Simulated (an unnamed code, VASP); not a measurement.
# Te2Pt (Moncheite): VASP beside the unnamed code

One calculation is typed for both programs; each brings its own data sets and cutoff. How far apart do they land? The cell is taken from a series of VASP runs on this material, whose earlier steps may have relaxed, scaled or displaced it; both programs get it as it stands.

Program: the unnamed code. Level of theory: plane waves, with VASP 6.6.1 beside it; zone-centre phonons at PBE with D3(BJ). Results are calculated unless marked as measured.

### Step 1. Set-up

Symmetry: P-3m1, No. 164, trigonal system. The conventional cell has a = 4.046 Å, b = 4.046 Å, c = 5.124 Å, α = 90.00°, β = 90.00°, γ = 120.00°. Te has 3 Pt at 2.70 Å nearest. Nearest to Pt lie 6 Te at 2.70 Å. Farther neighbours and most contacts between anions are not listed.

### Step 2. VASP: zone-centre phonons, PBE with D3(BJ)

Second derivatives magnify differences that forces hide, and they need a tight electronic threshold.

Lines of VASP's logs that name or quote its potential files are left out.

Contents of INCAR:

```
SYSTEM = Te2Pt
PREC = Accurate
ENCUT = 400
EDIFF = 1E-08
NELM = 100
ISMEAR = 1
SIGMA = 0.2
LREAL = .FALSE.
ALGO = Normal
GGA = PE
IVDW = 12
NBANDS = 17
LORBIT = 11
LWAVE = .FALSE.
LCHARG = .FALSE.
KPAR = 2
IBRION = 6
NFREE = 2
POTIM = 0.015
ISIF = 2
NSW = 1
```

Contents of POSCAR:

```
Te2Pt
1.0
    4.0457316313      0.0000000000      0.0000000000
   -2.0228658157      3.5037063697      0.0000000000
    0.0000000000      0.0000000000      5.1244101219
Te Pt
2 1
Direct
    0.3333333333      0.6666666667      0.2653140221
    0.6666666667      0.3333333333      0.7346859779
    0.0000000000      0.0000000000      0.0000000000
```

Contents of KPOINTS:

```
Automatic mesh
0
Gamma
11 11 8
0 0 0
```

The projector-augmented-wave data sets are Te and Pt (PBE family, release 64).

Run with:

```sh
$ mpirun -np 2 vasp_std
```

Numbers of over 12 decimals in the logs are rounded to 6 here.

Output:

```text
[banner, memory and clock lines left out]
running    2 mpi-ranks, on    1 nodes
 distrk:  each k-point on    1 cores,    2 groups
 distr:  one band on    1 cores,    1 groups

 POSCAR found type information on POSCAR TePt
 POSCAR found :  2 types and       3 ions
 LDA part: xc-table for (Slater+PW92), standard interpolation
 POSCAR, INCAR and KPOINTS ok, starting setup
 FFT: planning ... GRIDC
 FFT: planning ... GRID_SOFT
 FFT: planning ... GRID
 WAVECAR not read
 entering main loop
       N       E                     dE             d eps       ncg     rms          rms(c)
DAV:   1     0.862700160602E+02    0.86270E+02   -0.80419E+03  3804   0.884E+02
DAV:   2    -0.104929386194E+02   -0.96763E+02   -0.94338E+02  4802   0.179E+02
DAV:   3    -0.138485568093E+02   -0.33556E+01   -0.33287E+01  4437   0.345E+01
DAV:   4    -0.138909569511E+02   -0.42400E-01   -0.42389E-01  5267   0.423E+00
DAV:   5    -0.138915945053E+02   -0.63755E-03   -0.63754E-03  4619   0.415E-01    0.131E+01
DAV:   6    -0.136415742242E+02    0.25002E+00   -0.21469E+00  3897   0.124E+01    0.873E+00
DAV:   7    -0.135420762311E+02    0.99498E-01   -0.54132E-01  3845   0.697E+00    0.383E+00
DAV:   8    -0.135171815678E+02    0.24895E-01   -0.72160E-02  4133   0.222E+00    0.899E-01
DAV:   9    -0.135161112942E+02    0.10703E-02   -0.73944E-03  4226   0.706E-01    0.384E-01
DAV:  10    -0.135161756665E+02   -0.64372E-04   -0.10847E-03  4334   0.210E-01    0.782E-02
DAV:  11    -0.135161636744E+02    0.11992E-04   -0.12943E-04  4420   0.788E-02    0.558E-02
DAV:  12    -0.135161662601E+02   -0.25858E-05   -0.77291E-06  4590   0.174E-02    0.359E-02
DAV:  13    -0.135161665038E+02   -0.24361E-06   -0.45976E-06  3883   0.153E-02    0.752E-03
DAV:  14    -0.135161660168E+02    0.48696E-06   -0.14963E-06  4704   0.915E-03    0.942E-04
DAV:  15    -0.135161660884E+02   -0.71639E-07   -0.10015E-07  4020   0.202E-03    0.551E-04
DAV:  16    -0.135161660824E+02    0.59990E-08   -0.35685E-09  3435   0.431E-04
   1 F= -.15208872E+02 E0= -.15208139E+02  d E =-.219695E-02
[... from here on, the cycles between the ionic steps are left out ...]
   2 F= -.15208249E+02 E0= -.15207523E+02  d E =-.217923E-02
   3 F= -.15208249E+02 E0= -.15207523E+02  d E =-.217924E-02
   4 F= -.15208794E+02 E0= -.15208141E+02  d E =-.196171E-02
   5 F= -.15207098E+02 E0= -.15206305E+02  d E =-.237868E-02
   6 F= -.15207535E+02 E0= -.15206804E+02  d E =-.219485E-02
   7 F= -.15207535E+02 E0= -.15206804E+02  d E =-.219486E-02
   8 F= -.15207678E+02 E0= -.15206944E+02  d E =-.220132E-02
 Finite differences progress:
  Degree of freedom:   4/  4
  Displacement:        1/  2
  Total:               7/  8
 bond charge predicted
       N       E                     dE             d eps       ncg     rms          rms(c)
DAV:   1    -0.135096143263E+02    0.53584E-02   -0.49500E+00  3747   0.114E+01    0.439E-01
DAV:   2    -0.135155814501E+02   -0.59671E-02   -0.59439E-02  4042   0.168E+00    0.179E-01
DAV:   3    -0.135151974891E+02    0.38396E-03   -0.14523E-03  4732   0.249E-01    0.122E-01
DAV:   4    -0.135149803437E+02    0.21715E-03   -0.11981E-03  4053   0.184E-01    0.325E-02
DAV:   5    -0.135149744506E+02    0.58930E-05   -0.46136E-05  4221   0.528E-02    0.164E-02
DAV:   6    -0.135149724066E+02    0.20440E-05   -0.17191E-05  4203   0.250E-02    0.115E-02
DAV:   7    -0.135149728184E+02   -0.41180E-06   -0.12513E-06  4553   0.799E-03    0.194E-03
DAV:   8    -0.135149727528E+02    0.65568E-07   -0.42967E-07  4043   0.360E-03    0.100E-03
DAV:   9    -0.135149727594E+02   -0.65511E-08   -0.35019E-08  4543   0.107E-03
   9 F= -.15207678E+02 E0= -.15206944E+02  d E =-.220132E-02
 Finite differences progress:
  Degree of freedom:   4/  4
  Displacement:        2/  2
  Total:               8/  8
```

From OUTCAR (step 2):

```text
ion  position               nearest neighbor table
   1  0.333  0.667  0.265-   3 2.70   3 2.70   3 2.70   2 3.35   2 3.35   2 3.35   2 3.58   2 3.58
                             2 3.58
   2  0.667  0.333  0.735-   3 2.70   3 2.70   3 2.70   1 3.35   1 3.35   1 3.35   1 3.58   1 3.58
                             1 3.58
   3  0.000  0.000  0.000-   1 2.70   2 2.70   2 2.70   1 2.70   2 2.70   1 2.70

  LATTYP: Found a hexagonal cell.
 ALAT       =     4.0457316313
 C/A-ratio  =     1.2666213652

 Subroutine GETGRP returns: Found 12 space group operations
 (whereof 12 operations were pure point group operations)

The static configuration has the point symmetry D_3d.

 Found    110 irreducible k-points:

   k-points           NKPTS =    110   k-points in BZ     NKDIM =    110   number of bands    NBANDS=     17

   dimension x,y,z NGX =    28 NGY =   28 NGZ =   36
   dimension x,y,z NGXF=    56 NGYF=   56 NGZF=   72

   ENCUT  =  400.0 eV  29.40 Ry    5.42 a.u.   6.60  6.60  8.36*2*pi/ulx,y,z

   NELECT =      22.0000    total number of electrons

 k-points in reciprocal lattice and weights: Automatic mesh
   0.00000000  0.00000000  0.00000000       0.001
   0.09090909 -0.00000000  0.00000000       0.006
   0.18181818 -0.00000000  0.00000000       0.006
   0.27272727  0.00000000  0.00000000       0.006
   0.36363636  0.00000000  0.00000000       0.006
   0.45454545 -0.00000000  0.00000000       0.006
   0.09090909  0.09090909  0.00000000       0.006
   0.18181818  0.09090909  0.00000000       0.012
   0.27272727  0.09090909  0.00000000       0.012
[...]
0.27272727  0.27272727  0.50000000       0.006
   0.36363636  0.27272727  0.50000000       0.006

 Edisp (eV)   -1.69270

 average (electrostatic) potential at core
       1 -86.4632       2 -86.4799       3 -65.9448

 E-fermi :   8.7997

 k-point     1 :       0.0000    0.0000    0.0000
  band No.  band energies     occupation
    ...
      6       5.1103      2.00000
      7       5.1103      2.00000
      8       6.1613      2.00000
      9       8.3402      2.00545
     10       8.3402      2.00545
     11       9.6465     -0.00000
     12       9.6465     -0.00000
     13      10.4196     -0.00000
     14      11.4349     -0.00000
     15      13.0356      0.00000
    ...

 k-point     2 :       0.0909   -0.0000    0.0000
  band No.  band energies     occupation
    ...
      6       5.0348      2.00000
      7       5.0681      2.00000
      8       6.0525      2.00000
      9       7.6965      2.00000
     10       8.0199      2.00000
     11       9.1231     -0.04458
     12       9.9298     -0.00000
     13      10.7214     -0.00000
     14      12.0195     -0.00000
     15      13.4480      0.00000
    ...

 k-point     3 :       0.1818   -0.0000    0.0000
  band No.  band energies     occupation
    ...
      7       4.9695      2.00000
      8       5.6919      2.00000
      9       6.8648      2.00000
     10       7.4098      2.00000
     11       8.3345      2.00487
     12      10.4308     -0.00000
     13      10.7189     -0.00000
     14      12.7617     -0.00000
     15      13.6576      0.00000
     16      15.2956      0.00000
    ...

 Edisp (eV)   -1.69270

  Total       0.07355     0.07355    -0.17717    -0.00000     0.00000    -0.00000
  in kB       1.62227     1.62227    -3.90777    -0.00000     0.00000    -0.00000
  external pressure =       -0.22 kB  Pullay stress =        0.00 kB

  energy-cutoff  :      400.00
  volume of cell :       72.64
      direct lattice vectors                 reciprocal lattice vectors
     4.045731631  0.000000000  0.000000000     0.247174082  0.142706022  0.000000000
    -2.022865816  3.503706370  0.000000000     0.000000000  0.285412045  0.000000000
     0.000000000  0.000000000  5.124410122     0.000000000  0.000000000  0.195144412

 POSITION                                       TOTAL-FORCE (eV/Angst)
 -----------------------------------------------------------------------------------
     -0.00000      2.33580      1.35958        -0.000000     -0.000000     -0.021409
      2.02287      1.16790      3.76483        -0.000000      0.000000     -0.137883
      0.00000      0.00000     -0.01500         0.000000      0.000000      0.159292
 -----------------------------------------------------------------------------------
    total drift:                                0.000000      0.000000     -0.000019

  FREE ENERGIE OF THE ION-ELECTRON SYSTEM (eV)
  ---------------------------------------------------
  free  energy   TOTEN  =       -15.2076776542 eV

  energy  without entropy=      -15.2054763305  energy(sigma->0) =      -15.20694388

 Eigenvectors and eigenvalues of the dynamical matrix
 ----------------------------------------------------

   1 f  =    5.123793 THz    32.193738 2PiTHz  170.911321 cm-1    21.190294 meV
             X         Y         Z           dx          dy          dz
     -0.000000  2.335804  1.359578     0.106960   -0.452848    0.000000
      2.022866  1.167902  3.764832     0.106960   -0.452848    0.000000
      0.000000  0.000000  0.000000    -0.173087    0.732814    0.000000

   2 f  =    5.123793 THz    32.193738 2PiTHz  170.911321 cm-1    21.190294 meV
             X         Y         Z           dx          dy          dz
     -0.000000  2.335804  1.359578     0.452848    0.106960    0.000000
      2.022866  1.167902  3.764832     0.452848    0.106960   -0.000000
      0.000000  0.000000  0.000000    -0.732814   -0.173087    0.000000

   3 f  =    4.845394 THz    30.444508 2PiTHz  161.624943 cm-1    20.038930 meV
             X         Y         Z           dx          dy          dz
     -0.000000  2.335804  1.359578    -0.000000    0.000000   -0.465477
      2.022866  1.167902  3.764832    -0.000000    0.000000   -0.465477
      0.000000  0.000000  0.000000     0.000000    0.000000    0.752769

   4 f  =    4.620389 THz    29.030758 2PiTHz  154.119575 cm-1    19.108383 meV
             X         Y         Z           dx          dy          dz
     -0.000000  2.335804  1.359578    -0.000000   -0.000000    0.707107
      2.022866  1.167902  3.764832    -0.000000    0.000000   -0.707107
      0.000000  0.000000  0.000000     0.000000    0.000000    0.000000

   5 f  =    3.134764 THz    19.696300 2PiTHz  104.564456 cm-1    12.964334 meV
             X         Y         Z           dx          dy          dz
     -0.000000  2.335804  1.359578    -0.162539    0.688172    0.000000
      2.022866  1.167902  3.764832     0.162539   -0.688172   -0.000000
      0.000000  0.000000  0.000000     0.000000    0.000000    0.000000

   6 f  =    3.134764 THz    19.696300 2PiTHz  104.564456 cm-1    12.964334 meV
             X         Y         Z           dx          dy          dz
     -0.000000  2.335804  1.359578     0.688172    0.162539    0.000000
      2.022866  1.167902  3.764832    -0.688172   -0.162539   -0.000000
      0.000000  0.000000  0.000000     0.000000    0.000000    0.000000

   7 f/i=    0.000473 THz     0.002971 2PiTHz    0.015773 cm-1     0.001956 meV
             X         Y         Z           dx          dy          dz
     -0.000000  2.335804  1.359578    -0.000000    0.000000   -0.532288
      2.022866  1.167902  3.764832    -0.000000    0.000000   -0.532288
      0.000000  0.000000  0.000000     0.000000    0.000000   -0.658284

   8 f/i=    0.001124 THz     0.007062 2PiTHz    0.037490 cm-1     0.004648 meV
             X         Y         Z           dx          dy          dz
     -0.000000  2.335804  1.359578     0.155421   -0.509247    0.000000
      2.022866  1.167902  3.764832     0.155421   -0.509247   -0.000000
      0.000000  0.000000  0.000000     0.192088   -0.629386    0.000000

   9 f/i=    0.001124 THz     0.007062 2PiTHz    0.037490 cm-1     0.004648 meV
             X         Y         Z           dx          dy          dz
     -0.000000  2.335804  1.359578     0.509247    0.155421   -0.000000
      2.022866  1.167902  3.764832     0.509247    0.155421    0.000000
      0.000000  0.000000  0.000000     0.629386    0.192088    0.000000

 ELASTIC MODULI CONTR FROM IONIC RELAXATION (kBar)
 Direction    XX          YY          ZZ          XY          YZ          ZX
 --------------------------------------------------------------------------------
 XX        -385.2051   -228.8726   -328.1622      0.0000    146.6628     -0.0000
 YY        -228.8726   -385.2051   -328.1622      0.0000   -146.6628      0.0000
 ZZ        -328.1622   -328.1622   -350.7388      0.0000     -0.0000      0.0000
 XY           0.0000      0.0000      0.0000    -78.1662      0.0000    146.6628
 YZ         146.6628   -146.6628     -0.0000      0.0000   -275.1825      0.0000
 ZX          -0.0000      0.0000      0.0000    146.6628      0.0000   -275.1825
 --------------------------------------------------------------------------------

 total charge
# of ion       s       p       d       tot
------------------------------------------
    1        1.398   1.858   0.074   3.329
    2        1.398   1.858   0.074   3.329
    3        0.672   0.623   8.097   9.391
--------------------------------------------------
tot          3.467   4.338   8.244  16.050

[... 3 further parts left out ...]
```

CONTCAR:

```
Te2Pt
   1.00000000000000
     4.0457316312999998    0.0000000000000000    0.0000000000000000
    -2.0228658156999999    3.5037063697000002    0.0000000000000000
     0.0000000000000000    0.0000000000000000    5.1244101218999996
  Te              Pt
     2     1
Direct
     0.3333333332999970    0.6666666667000030    0.2653140221000001
     0.6666666667000030    0.3333333332999970    0.7346859778999999
     0.0000000000000000    0.0000000000000000   -0.0029271661797511
```

(Continued in part 2 of 2.)

[Lines on the potential files, build, host, timing and source positions are cut from VASP's logs without a mark.]

[Logs are printed without paths, hosts, clocks, repeated set-up lines and the standing remarks that a program may print on its own settings, such as how far it seeks lower states.]

[Hosts, paths, dates, database ids (printed as entryN), source tags and the programs' standing remarks are cut or masked in the printed files.]
